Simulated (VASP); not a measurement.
# PbO2: which input changes matter, part 3 of 3

Which changes to a sound input spoil a run on PbO2, which are harmless, and which give a warning? All runs use r2SCAN. The start is a computed cell from the Materials Project.

VASP 6.6.1, plane waves and PAW; the level of theory is named at each step.

So far. Step 2 (Reference run): The pressure is -5.74 GPa and the largest force 0.000 eV/Å, so the cell is not at a minimum at these settings.

## Step 8: A single point (r2SCAN), changed input, try 2

Level of this step: r2SCAN; plane waves and PAW (Pb_d, O) (VASP).

A single point gives energy, forces and stress at these settings. Some settings are moved from the usual, to see what they do.

Input file INCAR:

```
SYSTEM = PbO2
PREC = Accurate
ENCUT = 520
EDIFF = 1E-06
NELM = 100
ISMEAR = -1
SIGMA = 0.05
LREAL = .FALSE.
ALGO = Normal
METAGGA = R2SCAN
LASPH = .TRUE.
NBANDS = 19
LORBIT = 11
LWAVE = .FALSE.
LCHARG = .FALSE.
KPAR = 4
ISIF = 2
NELECT = 25
```

Input file POSCAR:

```
PbO2
1.0
    0.0000000000      2.7019920000      2.7019920000
    2.7019920000      0.0000000000      2.7019920000
    2.7019920000      2.7019920000      0.0000000000
Pb O
1 2
Direct
    0.0000000000      0.0000000000      0.0000000000
    0.2500000000      0.2500000000      0.2500000000
    0.7500000000      0.7500000000      0.7500000000
```

Input file KPOINTS:

```
Automatic mesh
0
Gamma
9 9 9
0 0 0
```

The projector-augmented-wave data sets are Pb_d and O (PBE family, release 64).

Command:

```sh
$ mpirun -np 4 vasp_std
```

What it wrote:

```text
[... set-up lines as in an earlier step ...]
 entering main loop
       N       E                     dE             d eps       ncg     rms          rms(c)
DAV:   1     0.181497685257E+03    0.18150E+03   -0.13182E+04  1360   0.156E+03
DAV:   2    -0.622410164343E+02   -0.24374E+03   -0.23477E+03  1442   0.420E+02
DAV:   3    -0.828526651774E+02   -0.20612E+02   -0.20179E+02  1598   0.128E+02
DAV:   4    -0.834715532389E+02   -0.61889E+00   -0.61460E+00  1525   0.221E+01
DAV:   5    -0.834901561999E+02   -0.18603E-01   -0.18597E-01  1722   0.396E+00BRMIX: very serious problems
 the old and the new charge density differ
 old charge density:    26.00000 new   25.00000
BRMIX: very serious problems
 the old and the new charge density differ
 old charge density:    26.00000 new   25.00000
BRMIX: very serious problems
 the old and the new charge density differ
 old charge density:    26.00000 new   25.00000
BRMIX: very serious problems
 the old and the new charge density differ
 old charge density:    26.00000 new   25.00000
    0.491E+00
DAV:   6    -0.752443367083E+02    0.82458E+01   -0.34654E+00  1451   0.440E+01    0.255E+00
DAV:   7    -0.752825616570E+02   -0.38225E-01   -0.55326E-01  1801   0.641E+00    0.148E+00
DAV:   8    -0.753046374731E+02   -0.22076E-01   -0.48208E-02  1992   0.366E+00    0.702E-01
DAV:   9    -0.753118407625E+02   -0.72033E-02   -0.24981E-02  1393   0.160E+00    0.117E-01
DAV:  10    -0.753118416572E+02   -0.89474E-06   -0.19613E-03  1741   0.649E-01    0.744E-02
DAV:  11    -0.753118981773E+02   -0.56520E-04   -0.57752E-04  1429   0.236E-01    0.222E-02
DAV:  12    -0.753118917084E+02    0.64689E-05   -0.26156E-05  1460   0.703E-02    0.133E-02
DAV:  13    -0.753118885530E+02    0.31554E-05   -0.17664E-05  1495   0.364E-02    0.210E-03
DAV:  14    -0.753118883972E+02    0.15572E-06   -0.42837E-07   752   0.584E-03
   1 F= -.75311888E+02 E0= -.75294628E+02  d E =-.345203E-01
```

Wall time 23 s (4 MPI ranks of AMD EPYC 9R45, shared host); peak memory 0.62 GiB; 90 s of CPU time.

From OUTCAR (step 8):

```text
NELECT = 25

 ion  position               nearest neighbor table
   1  0.000  0.000  0.000-   3 2.34   3 2.34   3 2.34   2 2.34   2 2.34   2 2.34   3 2.34   2 2.34

 E-fermi :   3.9299

 k-point     1 :       0.0000    0.0000    0.0000
  band No.  band energies     occupation
    ...
     10       2.4975      2.00000
     11       2.8103      2.00000
     12       3.2030      2.00000
     13       3.2030      2.00000
     14       3.2030      2.00000
     15      13.2658      0.00000
     16      13.2658      0.00000
     17      13.2658      0.00000
     18      18.0531      0.00000
     19      22.0617      0.00000

  Total      -13.7436753    -13.7436753    -13.7436753      0.0000000      0.0000000      0.0000000
  in kB     -558.1247677   -558.1247677   -558.1247677      0.0000000      0.0000000      0.0000000
  external PRESSURE =    -558.1247677 kB  Pullay stress =       0.0000000 kB

 POSITION                                       TOTAL-FORCE (eV/Angst)
 -----------------------------------------------------------------------------------
      0.00000      0.00000      0.00000        -0.000000     -0.000000     -0.000000
      1.35100      1.35100      1.35100         0.000000      0.000000      0.000000
      4.05299      4.05299      4.05299        -0.000000     -0.000000     -0.000000
 -----------------------------------------------------------------------------------
    total drift:                                0.000000      0.000000      0.000000

  FREE ENERGIE OF THE ION-ELECTRON SYSTEM (eV)
  ---------------------------------------------------
  free  energy   TOTEN  =       -75.3118883972 eV

  energy  without entropy=      -75.2773681248  energy(sigma->0) =      -75.29462826

[... 7 parts as in an earlier step ...]

[... 9 further parts left out ...]
```

The run converged; its settings lie outside those of the reference runs, so its numbers are set aside.

Settings moved from the usual: NELECT = 25.0.

NELECT differs from the neutral count, so the cell is charged against a uniform background: another system, not a numerical setting.

## Step 9: Relaxing cell and atoms (r2SCAN)

The start need not lie at this functional's minimum. ISIF = 3 frees volume, shape and positions, and EDIFFG sets the threshold on forces and stress at which the search stops.

INCAR, as its differences from that of step 8:

```diff
@@ -16,3 +16,5 @@
 KPAR = 4
-ISIF = 2
-NELECT = 25
+IBRION = 2
+NSW = 60
+ISIF = 3
+EDIFFG = -0.01
```

POSCAR is that of step 8.

KPOINTS is that of step 8.

Command:

```sh
$ mpirun -np 4 vasp_std
```

What it wrote:

```text
[... set-up lines as in an earlier step ...]
 entering main loop
       N       E                     dE             d eps       ncg     rms          rms(c)
[... 14 cycles as in an earlier step ...]
   1 F= -.70754036E+02 E0= -.70751038E+02  d E =-.707540E+02
 curvature:   0.00 expect dE= 0.000E+00 dE for cont linesearch  0.000E+00
 trial: gam= 0.00000 g(F)=  0.948E-48 g(S)=  0.965E-01 ort = 0.000E+00 (trialstep = 0.100E+01)
 search vector abs. value=  0.965E-01
 bond charge predicted
       N       E                     dE             d eps       ncg     rms          rms(c)
DAV:   1    -0.717306906614E+02   -0.97665E+00   -0.28820E+01  1691   0.941E+01    0.614E+00
DAV:   2    -0.708947546995E+02    0.83594E+00   -0.19675E+00  1733   0.230E+01    0.200E+00
DAV:   3    -0.707677803244E+02    0.12697E+00   -0.35728E-01  1680   0.149E+01    0.415E-01
DAV:   4    -0.707658039021E+02    0.19764E-02   -0.40083E-02  2036   0.359E+00    0.126E-01
DAV:   5    -0.707667076491E+02   -0.90375E-03   -0.29877E-03  1558   0.432E-01    0.454E-02
DAV:   6    -0.707667589301E+02   -0.51281E-04   -0.35391E-04  1747   0.480E-01    0.263E-02
DAV:   7    -0.707667380615E+02    0.20869E-04   -0.60056E-05  1414   0.746E-02    0.558E-03
DAV:   8    -0.707667394839E+02   -0.14224E-05   -0.52312E-06  1638   0.587E-02    0.166E-03
DAV:   9    -0.707667394396E+02    0.44357E-07   -0.54330E-07   713   0.760E-03
   2 F= -.70766739E+02 E0= -.70764945E+02  d E =-.127035E-01
 trial-energy change:   -0.012703  1 .order   -0.010241   -0.096504    0.076022
 step:   0.5802(harm=  0.5594)  dis= 0.00000  next Energy=   -70.782514 (dE=-0.285E-01)
 bond charge predicted
       N       E                     dE             d eps       ncg     rms          rms(c)
DAV:   1    -0.709448487086E+02   -0.17811E+00   -0.53941E+00  1706   0.438E+01    0.253E+00
DAV:   2    -0.708062511970E+02    0.13860E+00   -0.36282E-01  1721   0.967E+00    0.822E-01
DAV:   3    -0.707831545748E+02    0.23097E-01   -0.59319E-02  1681   0.655E+00    0.190E-01
DAV:   4    -0.707825204645E+02    0.63411E-03   -0.82688E-03  2011   0.168E+00    0.531E-02
DAV:   5    -0.707826357672E+02   -0.11530E-03   -0.67813E-04  1342   0.205E-01    0.177E-02
DAV:   6    -0.707826311648E+02    0.46024E-05   -0.77806E-05  1748   0.247E-01    0.104E-02
DAV:   7    -0.707826299903E+02    0.11745E-05   -0.13584E-05  1360   0.382E-02    0.205E-03
DAV:   8    -0.707826298731E+02    0.11715E-06   -0.86449E-07   941   0.252E-02
   3 F= -.70782630E+02 E0= -.70779943E+02  d E =-.285939E-01
 curvature:  -0.28 expect dE=-0.264E-06 dE for cont linesearch -0.264E-06
 trial: gam=-0.00312 g(F)=  0.692E-46 g(S)=  0.945E-06 ort = 0.302E-03 (trialstep = 0.916E+00)
 search vector abs. value=  0.109E-09
 reached required accuracy - stopping structural energy minimisation
```

It took 55 s on 4 MPI ranks; peak memory 0.67 GiB; 3.6 min of CPU time.

From OUTCAR (step 9):

```text
   NELECT =      26.0000    total number of electrons

 E-fermi :   5.8197

 k-point     1 :       0.0000    0.0000    0.0000
  band No.  band energies     occupation
    ...
     10       3.7028      2.00000
     11       3.7028      2.00000
     12       4.4889      2.00000
     13       4.4889      2.00000
     14       4.4889      2.00000
     15      13.5548      0.00000
     16      13.5548      0.00000
     17      13.5548      0.00000
     18      17.9774      0.00000
     19      22.5252      0.00000

  Total       -0.0044254     -0.0044254     -0.0044254      0.0000000      0.0000000      0.0000000
  in kB       -0.1870221     -0.1870221     -0.1870221      0.0000000      0.0000000      0.0000000
  external PRESSURE =      -0.1870221 kB  Pullay stress =       0.0000000 kB

 POSITION                                       TOTAL-FORCE (eV/Angst)
 -----------------------------------------------------------------------------------
      0.00000      0.00000      0.00000         0.000000     -0.000000      0.000000
      1.33317      1.33317      1.33317         0.000000      0.000000     -0.000000
      3.99950      3.99950      3.99950        -0.000000     -0.000000      0.000000
 -----------------------------------------------------------------------------------
    total drift:                                0.000000      0.000000      0.000000

  FREE ENERGIE OF THE ION-ELECTRON SYSTEM (eV)
  ---------------------------------------------------
  free  energy   TOTEN  =       -70.7826298731 eV

  energy  without entropy=      -70.7772567820  energy(sigma->0) =      -70.77994333

[... 8 parts as in an earlier step ...]

[... 10 further parts left out ...]
```

CONTCAR:

```
PbO2
   1.00000000000000
     0.0000000000000000    2.6663352000984748    2.6663352000984748
     2.6663352000984748    0.0000000000000000    2.6663352000984748
     2.6663352000984748    2.6663352000984748    0.0000000000000000
  Pb              O
     1     2
Direct
     0.0000000000000000    0.0000000000000000    0.0000000000000000
     0.2500000000000000    0.2500000000000000    0.2500000000000000
     0.7500000000000000    0.7500000000000000    0.7500000000000000
```

The run keeps the 48 symmetry operations of its start, so it cannot find a distortion of lower symmetry.

Step by step:

```tsv
step	energy less that of the first step (eV)	largest force (eV/Å)	pressure (GPa)	volume (Å³)
1	0.0000	0.0000	-5.74	39.45
2	-0.0127	0.0000	4.85	36.82
3	-0.0286	0.0000	-0.02	37.91
```

```tsv
conventional cell, symmetrised	before	after	change
a (Å)	5.404	5.333	-1.3 %
b (Å)	5.404	5.333	-1.3 %
c (Å)	5.404	5.333	-1.3 %
volume (Å³/atom)	13.15	12.64	-3.9 %
```

The relaxed structure:

```xyz
3
Lattice="0.0000 2.6663 2.6663 2.6663 0.0000 2.6663 2.6663 2.6663 0.0000" Properties=species:S:1:pos:R:3 pbc="T T T"
Pb    0.0000    0.0000    0.0000
O     1.3332    1.3332    1.3332
O     3.9995    3.9995    3.9995
```

This step gave:

* bands: 19
* free energy (TOTEN): -70.7826 eV
* energy at zero smearing: -70.7799 eV
* Fermi energy: 5.820 eV
* pressure: -0.01870 GPa
* SCF cycles over all ionic steps: 31

It ends with forces that vanish by symmetry and a pressure of -0.02 GPa.

## Step 10: The runs together

| changed | job | ended | energy (meV/atom) | pressure (GPa) | volume (%) |
| --- | --- | --- | --- | --- | --- |
| KSPACING = 0.5 | single point | converged | -1.84 | -0.38 | - |
| LDAU = True, LDAUTYPE = 2, LDAUL = 2 2 2 2 2, LDAUU = 4 | single point | refused | - | - | - |
| EDIFF = 0.0001, ISYM = 1, ISMEAR = -5, SIGMA = 0.1 | single point | converged, with a warning or advice | +0.03 | -0.05 | - |
| NELMDL = 0, LREAL = On | relaxation | converged, with a warning or advice | - | - | -5.6 |
| POTIM = 3.0, IBRION = 1 | relaxation | converged | - | - | -0.0 |
| NELECT = 25.0 | single point | converged, with a warning or advice | - | - | - |

## Step 11: Outcome

| Property | Result |
| --- | --- |
| KSPACING = 0.5 (single point) | converged, -1.84 meV/atom |
| LDAU = True, LDAUTYPE = 2, LDAUL = 2 2 2 2 2, LDAUU = 4 (single point) | refused |
| EDIFF = 0.0001, ISYM = 1, ISMEAR = -5, SIGMA = 0.1 (single point) | converged, with a warning or advice, +0.03 meV/atom |
| NELMDL = 0, LREAL = On (relaxation) | converged, with a warning or advice, volume -5.6 % |
| POTIM = 3.0, IBRION = 1 (relaxation) | converged, volume -0.0 % |
| NELECT = 25.0 (single point) | converged, with a warning or advice |

What this shows: Changes that show themselves, by a stop, a warning or no convergence: LDAU = True, LDAUTYPE = 2, LDAUL = 2 2 2 2 2, LDAUU = 4; EDIFF = 0.0001, ISYM = 1, ISMEAR = -5, SIGMA = 0.1; NELMDL = 0, LREAL = On; NELECT = 25.0 (where several settings stand together, the step names the one at fault, if it is known). Changes with no effect beyond 1 meV an atom and 0.1 GPa here: EDIFF = 0.0001, ISYM = 1, ISMEAR = -5, SIGMA = 0.1. Differences of single points are from the reference run, and of volumes from the sound relaxation.

[Lines on the potential files, build, host, timing and source positions are cut from VASP's logs without a mark.]

[Logs are printed without paths, hosts, clocks, repeated set-up lines and the standing remarks that a program may print on its own settings, such as how far it seeks lower states.]

[Hosts, paths, dates, database ids (printed as entryN), source tags and the programs' standing remarks are cut or masked in the printed files.]

[A measured line is paired with the nearest computed mode of its activity, which favours agreement.]

[In band tables of VASP the shares of atoms and orbitals are scaled to a sum of 1 inside the atoms' spheres.]
